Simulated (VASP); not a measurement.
# Cu2O (Cuprite): gap against volume and shear, part 4 of 4

How do the gap and the pressure of Cu2O (Cuprite) answer to a change of volume or shape? All runs use PBEsol. Left out of this account: 1 further run (fields: a reference on another mesh). The start is a cell from a database of measured crystal structures.

VASP 6.6.1; PBEsol; plane waves and PAW (Cu, O).

So far, least gap on mesh and path (eV): step 2 (bands, cell as listed) 0.490; step 3 (cell volume +4.0 %) 0.405; step 4 (cell volume +8.0 %) 0.330; step 5 (bands, sheared, principal strains -2.9, +0.8, +2.2 %) 0.437; step 6 (cell volume -4.0 %) 0.587.

### Step 7. Bands, volume times 0.92

The cell is scaled evenly once more. A prediction first. A parabola through the 4 pressures of evenly scaled cells so far, P = -3.07 -115.7 t +269 t² GPa with t = ln(V/V₁) and V₁ the volume at scale 1, gives 8.45 GPa at t = -0.0834. A straight line through the gaps, 0.494 -2.18 t eV, gives 0.68 eV.

INCAR reads:

```
SYSTEM = Cu2O
PREC = Accurate
ENCUT = 520
EDIFF = 1E-06
NELM = 100
ISMEAR = -1
SIGMA = 0.05
LREAL = .FALSE.
ALGO = Normal
GGA = PS
NBANDS = 44
LASPH = .TRUE.
LORBIT = 11
LWAVE = .FALSE.
LCHARG = .FALSE.
KPAR = 4
```

POSCAR reads:

```
Cu2O
1.0
    4.1514954047      0.0000000000      0.0000000000
    0.0000000000      4.1514954047      0.0000000000
    0.0000000000      0.0000000000      4.1514954047
Cu O
4 2
Direct
    0.2500000000      0.2500000000      0.2500000000
    0.2500000000      0.7500000000      0.7500000000
    0.7500000000      0.7500000000      0.2500000000
    0.7500000000      0.2500000000      0.7500000000
    0.0000000000      0.0000000000      0.0000000000
    0.5000000000      0.5000000000      0.5000000000
```

KPOINTS reads:

```
Automatic mesh
0
Gamma
6 6 6
0 0 0
```

KPOINTS_OPT reads:

```
Line mode
16
Line-mode
Reciprocal
  0.00000000   0.00000000   0.00000000 GAMMA
  0.00000000   0.50000000   0.00000000 X

  0.00000000   0.50000000   0.00000000 X
  0.50000000   0.50000000   0.00000000 M

  0.50000000   0.50000000   0.00000000 M
  0.00000000   0.00000000   0.00000000 GAMMA

  0.00000000   0.00000000   0.00000000 GAMMA
  0.50000000   0.50000000   0.50000000 R

  0.50000000   0.50000000   0.50000000 R
  0.00000000   0.50000000   0.00000000 X

  0.50000000   0.50000000   0.00000000 M
  0.50000000   0.50000000   0.50000000 R
```

Potentials, in the order of the species: Cu and O (PBE family, release 64).

The run is started by

```bash
$ mpirun -np 4 vasp_std
```

The log of the run:

```text
[... set-up lines as in an earlier step ...]
 entering main loop
       N       E                     dE             d eps       ncg     rms          rms(c)
DAV:   1     0.563289498604E+03    0.56329E+03   -0.23486E+04  1792   0.205E+03
DAV:   2     0.654240345737E+02   -0.49787E+03   -0.45790E+03  1760   0.420E+02
DAV:   3    -0.305872900920E+02   -0.96011E+02   -0.89351E+02  1832   0.194E+02
DAV:   4    -0.362856056852E+02   -0.56983E+01   -0.56153E+01  2408   0.576E+01
DAV:   5    -0.363531003346E+02   -0.67495E-01   -0.67446E-01  2352   0.692E+00    0.197E+01
DAV:   6    -0.335382819188E+02    0.28148E+01   -0.42349E+01  2272   0.124E+02    0.129E+01
DAV:   7    -0.298769789448E+02    0.36613E+01   -0.12515E+01  2392   0.775E+01    0.277E+00
DAV:   8    -0.298870875711E+02   -0.10109E-01   -0.76665E-01  2312   0.531E+00    0.164E+00
DAV:   9    -0.298560015257E+02    0.31086E-01   -0.41219E-02  2156   0.239E+00    0.421E-01
DAV:  10    -0.298532884856E+02    0.27130E-02   -0.12430E-02  2432   0.156E+00    0.134E-01
DAV:  11    -0.298531684859E+02    0.12000E-03   -0.12641E-03  2592   0.453E-01    0.538E-02
DAV:  12    -0.298531220379E+02    0.46448E-04   -0.19008E-04  2428   0.147E-01    0.107E-02
DAV:  13    -0.298531229050E+02   -0.86701E-06   -0.29869E-05  2428   0.591E-02    0.456E-03
DAV:  14    -0.298531228201E+02    0.84900E-07   -0.25455E-06  1412   0.230E-02
   1 F= -.29853123E+02 E0= -.29853113E+02  d E =-.196031E-04
 Start KPOINTS_OPT (optional k-point list driver)
k-point batch [1-20\96]
       N       E                     dE             ncg
DAV:   1     0.126066443682E+05   -0.26318E+04     1812
DAV:   2     0.309188011122E+04   -0.95148E+04     1760
DAV:   3     0.122667891358E+04   -0.18652E+04     1828
DAV:   4     0.111372398140E+04   -0.11295E+03     2288
DAV:   5     0.111203716426E+04   -0.16868E+01     2124
DAV:   6     0.111199840007E+04   -0.38764E-01     2296
DAV:   7     0.111199708177E+04   -0.13183E-02     2136
DAV:   8     0.111199701489E+04   -0.66880E-04     2136
DAV:   9     0.111199701176E+04   -0.31232E-05     1576
DAV:  10     0.111199701142E+04   -0.33875E-06     1340
[...]
k-point batch [81-96\96]
       N       E                     dE             ncg
DAV:   1     0.149219062242E+05   -0.21305E+05     1420
DAV:   2     0.724566914383E+04   -0.76762E+04     1408
DAV:   3     0.580266818242E+04   -0.14430E+04     1488
DAV:   4     0.572445291606E+04   -0.78215E+02     1784
DAV:   5     0.572331739793E+04   -0.11355E+01     1700
DAV:   6     0.572329250250E+04   -0.24895E-01     1728
DAV:   7     0.572329164891E+04   -0.85359E-03     1728
DAV:   8     0.572329160631E+04   -0.42596E-04     1580
DAV:   9     0.572329160405E+04   -0.22612E-05     1296
DAV:  10     0.572329160380E+04   -0.24982E-06      976
```

Wall time 37 s (4 MPI ranks of Intel Xeon Platinum 8259CL at 2.50GHz (Skylake/Cascade Lake), shared host); peak memory 0.92 GiB.

Parts of OUTCAR (step 7):

```text
   ENCUT  =  520.0 eV  38.22 Ry    6.18 a.u.   7.72  7.72  7.72*2*pi/ulx,y,z

   NELECT =      56.0000    total number of electrons

 E-fermi :   5.9076

 k-point     1 :       0.0000    0.0000    0.0000
  band No.  band energies     occupation
    ...
     24       3.7559      2.00000
     25       3.7559      2.00000
     26       5.5153      1.99922
     27       5.5153      1.99922
     28       5.5153      1.99922
     29       6.2119      0.00454
     30       6.4178      0.00007
     31       6.4178      0.00007
     32      13.8887      0.00000
     33      13.8887      0.00000
    ...

  Total        3.8796731      3.8796731      3.8796731      0.0000000      0.0000000      0.0000000
  in kB       86.8744438     86.8744438     86.8744438      0.0000000      0.0000000      0.0000000
  external PRESSURE =      86.8744438 kB  Pullay stress =       0.0000000 kB

 POSITION                                       TOTAL-FORCE (eV/Angst)
 -----------------------------------------------------------------------------------
      1.03787      1.03787      1.03787        -0.000000     -0.000000     -0.000000
      1.03787      3.11362      3.11362        -0.000000      0.000000     -0.000000
      3.11362      3.11362      1.03787         0.000000     -0.000000     -0.000000
      3.11362      1.03787      3.11362        -0.000000      0.000000      0.000000
      0.00000      0.00000      0.00000         0.000000      0.000000      0.000000
      2.07575      2.07575      2.07575         0.000000      0.000000      0.000000
 -----------------------------------------------------------------------------------
    total drift:                               -0.000000      0.000000      0.000000

  FREE ENERGIE OF THE ION-ELECTRON SYSTEM (eV)
  ---------------------------------------------------
  free  energy   TOTEN  =       -29.8531228201 eV

  energy  without entropy=      -29.8531032170  energy(sigma->0) =      -29.85311302

[... 5 parts as in an earlier step ...]

[... 11 further parts left out ...]
```

This step gave:

| Item | Value |
| --- | --- |
| free energy (TOTEN) | -29.85 eV |
| Fermi energy | 5.908 eV |
| pressure | 8.687 GPa |
| least gap on mesh and path | 0.6963 eV |
| least direct gap on mesh and path | 0.6966 eV |

Electronic bands along the path, in eV, zero at the valence-band top; v1 is the highest filled band, c1 the lowest empty one:

```csv
point,v4,v3,v2,v1,c1,c2,c3,c4
Γ,-1.76,0.00,0.00,0.00,0.70,0.90,0.90,8.37
0.53 of the way,-1.72,-1.69,-0.19,-0.19,1.30,2.04,2.67,6.86
X,-1.34,-1.34,-0.45,-0.45,2.43,2.43,4.15,4.15
0.53 of the way,-1.40,-1.40,-0.63,-0.63,2.30,2.30,3.93,3.93
M,-1.35,-1.35,-0.74,-0.74,1.91,1.91,3.98,3.98
0.47 of the way,-1.63,-1.46,-0.69,-0.36,1.72,2.50,3.31,5.18
Γ,-1.76,0.00,0.00,0.00,0.70,0.90,0.90,8.37
0.47 of the way,-1.71,-0.99,-0.99,-0.47,1.90,3.08,3.08,4.98
R,-1.09,-0.64,-0.64,-0.64,2.28,2.28,2.28,5.14
0.47 of the way,-1.37,-1.20,-0.82,-0.65,2.39,2.87,3.11,4.53
X,-1.34,-1.34,-0.45,-0.45,2.43,2.43,4.15,4.15
jump to M,-1.35,-1.35,-0.74,-0.74,1.91,1.91,3.98,3.98
0.53 of the way,-1.04,-1.04,-0.97,-0.67,1.72,3.18,3.18,3.74
R,-1.09,-0.64,-0.64,-0.64,2.28,2.28,2.28,5.14
```

Of the projections kept (Cu, O), the largest for each band there; the rest of the weight can lie on other orbitals:

```
point       v4       v3       v2       v1       c1       c2       c3       c4
    Γ  Cu 1.00  Cu 0.86  Cu 0.86  Cu 0.86  Cu 0.86  Cu 1.00  Cu 1.00  Cu 0.63
    X  Cu 0.83  Cu 0.83  Cu 0.87  Cu 0.87  Cu 0.64  Cu 0.64  Cu 1.00  Cu 1.00
    M  Cu 0.83  Cu 0.83  Cu 0.87  Cu 0.87  Cu 0.89  Cu 0.89  Cu 0.52  Cu 0.52
    Γ  Cu 1.00  Cu 0.86  Cu 0.86  Cu 0.86  Cu 0.86  Cu 1.00  Cu 1.00  Cu 0.63
    R  Cu 0.97  Cu 0.92  Cu 0.92  Cu 0.92  Cu 0.55  Cu 0.55  Cu 0.55  Cu 0.64
    X  Cu 0.83  Cu 0.83  Cu 0.87  Cu 0.87  Cu 0.64  Cu 0.64  Cu 1.00  Cu 1.00
```

The gap is 0.70 eV, direct at Γ. That is +0.21 eV from the cell as listed. The pressure is 8.69 GPa. The parabola predicted 8.45 GPa, -0.24 GPa off. The line predicted a gap of 0.68 eV, -0.02 eV off.

### Step 8. Bands, atoms displaced by up to 0.16 Å

The atoms are moved off their sites at random, as a crude picture of disorder.

INCAR is that of step 7.

POSCAR reads:

```
Cu2O
1.0
    4.2685000000      0.0000000000      0.0000000000
    0.0000000000      4.2685000000      0.0000000000
    0.0000000000      0.0000000000      4.2685000000
Cu O
4 2
Direct
    0.2481880000      0.2550580000      0.2505890000
    0.2414130000      0.7286780000      0.7519900000
    0.7611460000      0.7678350000      0.2457650000
    0.7483610000      0.2574660000      0.7339220000
    0.0083380000     -0.0187900000     -0.0184710000
    0.5004590000      0.5246940000      0.4728710000
```

KPOINTS is that of step 7.

KPOINTS_OPT is that of step 7.

The run is started by

```bash
$ mpirun -np 4 vasp_std
```

The log of the run:

```text
[... set-up lines as in an earlier step ...]
 entering main loop
       N       E                     dE             d eps       ncg     rms          rms(c)
DAV:   1     0.554215066173E+03    0.55422E+03   -0.23444E+04  9972   0.198E+03
DAV:   2     0.633232379792E+02   -0.49089E+03   -0.45199E+03  9856   0.411E+02
DAV:   3    -0.303526994525E+02   -0.93676E+02   -0.87037E+02 10500   0.190E+02
DAV:   4    -0.359764992232E+02   -0.56238E+01   -0.55432E+01 13660   0.564E+01
DAV:   5    -0.360452399543E+02   -0.68741E-01   -0.68699E-01 12724   0.676E+00    0.193E+01
DAV:   6    -0.337432472227E+02    0.23020E+01   -0.43808E+01 12764   0.124E+02    0.136E+01
DAV:   7    -0.297207081037E+02    0.40225E+01   -0.12774E+01 13036   0.838E+01    0.296E+00
DAV:   8    -0.297652064759E+02   -0.44498E-01   -0.13352E+00 14776   0.151E+01    0.170E+00
DAV:   9    -0.297527827593E+02    0.12424E-01   -0.24416E-01 13240   0.169E+01    0.143E+00
DAV:  10    -0.297274689000E+02    0.25314E-01   -0.74549E-02 14132   0.918E+00    0.331E-01
DAV:  11    -0.297268944013E+02    0.57450E-03   -0.15290E-02 15304   0.168E+00    0.160E-01
DAV:  12    -0.297268894996E+02    0.49018E-05   -0.21210E-03 14228   0.929E-01    0.987E-02
DAV:  13    -0.297268145214E+02    0.74978E-04   -0.56236E-04 15584   0.528E-01    0.477E-02
DAV:  14    -0.297268102488E+02    0.42726E-05   -0.48876E-04 13084   0.337E-01    0.349E-02
DAV:  15    -0.297267936337E+02    0.16615E-04   -0.71426E-05 12776   0.127E-01    0.131E-02
DAV:  16    -0.297267911656E+02    0.24680E-05   -0.81782E-06 12896   0.510E-02    0.440E-03
DAV:  17    -0.297267910630E+02    0.10264E-06   -0.20058E-06  6940   0.271E-02
   1 F= -.29726791E+02 E0= -.29726711E+02  d E =-.159839E-03
 Start KPOINTS_OPT (optional k-point list driver)
k-point batch [1-96\96]
       N       E                     dE             ncg
DAV:   1     0.588838058545E+05   -0.68371E+05     8532
DAV:   2     0.134371294556E+05   -0.45447E+05     8456
DAV:   3     0.483173178032E+04   -0.86054E+04     9044
DAV:   4     0.432795242863E+04   -0.50378E+03    11012
DAV:   5     0.432047930936E+04   -0.74731E+01    10236
DAV:   6     0.432030166683E+04   -0.17764E+00    10584
DAV:   7     0.432029526493E+04   -0.64019E-02    10468
DAV:   8     0.432029494441E+04   -0.32052E-03     9412
DAV:   9     0.432029492701E+04   -0.17403E-04     7612
DAV:  10     0.432029492511E+04   -0.18948E-05     5680
DAV:  11     0.432029492446E+04   -0.65540E-06     5372
```

The job ended after 95 s (4 MPI ranks; peak memory 2.2 GiB).

OUTCAR, selected parts (step 8):

```text
   NELECT =      56.0000    total number of electrons

 E-fermi :   4.7940

 k-point     1 :       0.0000    0.0000    0.0000
  band No.  band energies     occupation
    ...
     24       2.9871      2.00000
     25       3.0141      2.00000
     26       4.4861      1.99578
     27       4.5094      1.99328
     28       4.5137      1.99267
     29       4.9749      0.05227
     30       5.7817      0.00000
     31       5.7939      0.00000
     32      12.0526      0.00000
     33      12.3623      0.00000
    ...

  Total       -1.0134555     -1.3278575     -1.1764236      0.4043759      0.4751882     -2.6121295
  in kB      -20.8780247    -27.3549680    -24.2353033      8.3304795      9.7892724    -53.8120360
  external PRESSURE =     -24.1560987 kB  Pullay stress =       0.0000000 kB

 POSITION                                       TOTAL-FORCE (eV/Angst)
 -----------------------------------------------------------------------------------
      1.05939      1.08872      1.06964        -0.350404     -0.463051     -0.660105
      1.03047      3.11036      3.20987         0.722896     -0.476589     -0.829461
      3.24895      3.27750      1.04905        -0.165801     -0.158558     -0.003039
      3.19438      1.09899      3.13275         0.193296     -0.121305     -0.028654
      0.03559      4.18829      4.18966        -0.404281      1.998993      0.552208
      2.13621      2.23966      2.01845         0.004293     -0.779490      0.969050
 -----------------------------------------------------------------------------------
    total drift:                                0.001989     -0.001687     -0.000716

  FREE ENERGIE OF THE ION-ELECTRON SYSTEM (eV)
  ---------------------------------------------------
  free  energy   TOTEN  =       -29.7267910630 eV

  energy  without entropy=      -29.7266312237  energy(sigma->0) =      -29.72671114

[... 5 parts as in an earlier step ...]

[... 12 further parts left out ...]
```

This step gave:

```
SCF cycles                        : 17
irreducible k-points              : 112
symmetry operations               : 1
free energy (TOTEN)               : -29.73 eV
energy at zero smearing           : -29.73 eV
Fermi energy                      : 4.794 eV
pressure                          : -2.416 GPa
least gap on mesh and path        : 0.4515 eV
least direct gap on mesh and path : 0.4612 eV
valence top at k                  : 0.03333, 0.03333, 0
```

The electronic bands at the labelled points (eV, zero at the valence-band top; v1 is the highest filled band, c1 the lowest empty one):

```
          point     v4     v3     v2     v1    c1    c2    c3    c4
              Γ  -1.51  -0.04  -0.01  -0.01  0.45  1.26  1.27  7.53
0.53 of the way  -1.42  -1.26  -0.22  -0.14  1.06  2.26  2.63  6.75
              X  -1.20  -0.95  -0.49  -0.34  2.02  2.39  4.12  4.29
0.53 of the way  -1.22  -1.04  -0.59  -0.50  1.97  2.31  3.68  4.07
              M  -1.23  -1.04  -0.65  -0.62  1.75  1.89  3.83  3.87
0.53 of the way  -1.38  -1.14  -0.57  -0.22  1.30  2.49  3.00  5.58
              Γ  -1.51  -0.04  -0.01  -0.01  0.45  1.26  1.27  7.53
0.47 of the way  -1.34  -0.91  -0.76  -0.38  1.63  3.04  3.09  4.66
              R  -1.01  -0.62  -0.60  -0.52  2.12  2.44  2.86  4.26
0.53 of the way  -1.16  -0.97  -0.71  -0.57  2.46  2.48  2.95  4.79
              X  -1.20  -0.95  -0.49  -0.34  2.02  2.39  4.12  4.29
      jump to M  -1.23  -1.04  -0.65  -0.62  1.75  1.89  3.83  3.87
0.47 of the way  -1.01  -0.92  -0.81  -0.58  1.68  3.04  3.38  3.56
              R  -1.01  -0.62  -0.60  -0.52  2.12  2.44  2.86  4.26
```

Of the projections kept (Cu, O), the largest for each band there; the rest of the weight can lie on other orbitals:

| point | v4 | v3 | v2 | v1 | c1 | c2 | c3 | c4 |
| --- | --- | --- | --- | --- | --- | --- | --- | --- |
| Γ | Cu 1.00 | Cu 0.85 | Cu 0.86 | Cu 0.85 | Cu 0.87 | Cu 0.99 | Cu 0.99 | Cu 0.66 |
| X | Cu 0.86 | Cu 0.82 | Cu 0.87 | Cu 0.87 | Cu 0.62 | Cu 0.66 | Cu 1.00 | Cu 1.00 |
| M | Cu 0.87 | Cu 0.83 | Cu 0.87 | Cu 0.87 | Cu 0.87 | Cu 0.87 | Cu 0.52 | Cu 0.52 |
| Γ | Cu 1.00 | Cu 0.85 | Cu 0.86 | Cu 0.85 | Cu 0.87 | Cu 0.99 | Cu 0.99 | Cu 0.66 |
| R | Cu 0.97 | Cu 0.93 | Cu 0.92 | Cu 0.91 | Cu 0.58 | Cu 0.55 | Cu 0.51 | Cu 0.65 |
| X | Cu 0.86 | Cu 0.82 | Cu 0.87 | Cu 0.87 | Cu 0.62 | Cu 0.66 | Cu 1.00 | Cu 1.00 |

Force by atom:

```csv
atom,x (eV/Å),y (eV/Å),z (eV/Å),size
Cu1,-0.35,-0.46,-0.66,0.88
Cu2,0.72,-0.48,-0.83,1.20
Cu3,-0.17,-0.16,0.00,0.23
Cu4,0.19,-0.12,-0.03,0.23
O5,-0.40,2.00,0.55,2.11
O6,0.00,-0.78,0.97,1.24
```

The gap is 0.45 eV, indirect. The direct gap lies only 0.010 eV higher. That is -0.04 eV from the cell as listed. The pressure is -2.42 GPa, and the symmetry operations fall from 48 to 1.

### Step 9. Side by side

| cell | mesh | pressure (GPa) | gap (eV) | direct gap (eV) |
| --- | --- | --- | --- | --- |
| cell as listed | 6×6×6 | -3.08 | 0.490 | 0.490 |
| volume times 1.04 | 6×6×6 | -7.18 | 0.405 | 0.405 |
| volume times 1.08 | 6×6×6 | -10.39 | 0.330 | 0.330 |
| sheared, principal strains -2.9, +0.8, +2.2 % | 6×6×6 | -3.12 | 0.437 | 0.437 |
| volume times 0.96 | 6×6×6 | 2.11 | 0.587 | 0.587 |
| volume times 0.92 | 6×6×6 | 8.69 | 0.696 | 0.697 |
| atoms displaced by up to 0.16 Å | 6×6×6 | -2.42 | 0.452 | 0.461 |

### Step 10. What came out

```yaml
gap_cell_as_listed: 0.490 eV
gap_volume_times_1p04: 0.405 eV
gap_volume_times_1p08: 0.330 eV
gap_sheared_principal_strains_minus_2p9_plus_0p8_plus_2p2: 0.437 eV
gap_volume_times_0p96: 0.587 eV
gap_volume_times_0p92: 0.696 eV
gap_atoms_displaced_by_up_to_0p16_a: 0.452 eV
bulk_modulus_at_the_listed_volume_shape_and_positions_held: 117 GPa
volume_deformation_potential_of_the_gap: -2.27 eV
```

**Reading.** At the listed volume the gap of Cu2O (Cuprite) changes by -2.27 eV per unit of ln V, its volume deformation potential under even scaling; divided by the bulk modulus that is +19 meV/GPa. The slope of pressure against ln V at the listed volume gives a bulk modulus of 117 GPa at fixed shape and positions. With sheared, principal strains -2.9, +0.8, +2.2 %, the least gap on mesh and path moves by -0.05 eV. With atoms displaced by up to 0.16 Å, the least gap on mesh and path moves by -0.04 eV. Semilocal functionals usually underestimate gaps.

[Lines on the potential files, build, host, timing and source positions are cut from VASP's logs without a mark.]

[Logs are printed without paths, hosts, clocks, repeated set-up lines and the standing remarks that a program may print on its own settings, such as how far it seeks lower states.]

[Hosts, paths, dates, database ids (printed as entryN), source tags and the programs' standing remarks are cut or masked in the printed files.]

[A measured line is paired with the nearest computed mode of its activity, which favours agreement.]

[In band tables of VASP the shares of atoms and orbitals are scaled to a sum of 1 inside the atoms' spheres.]
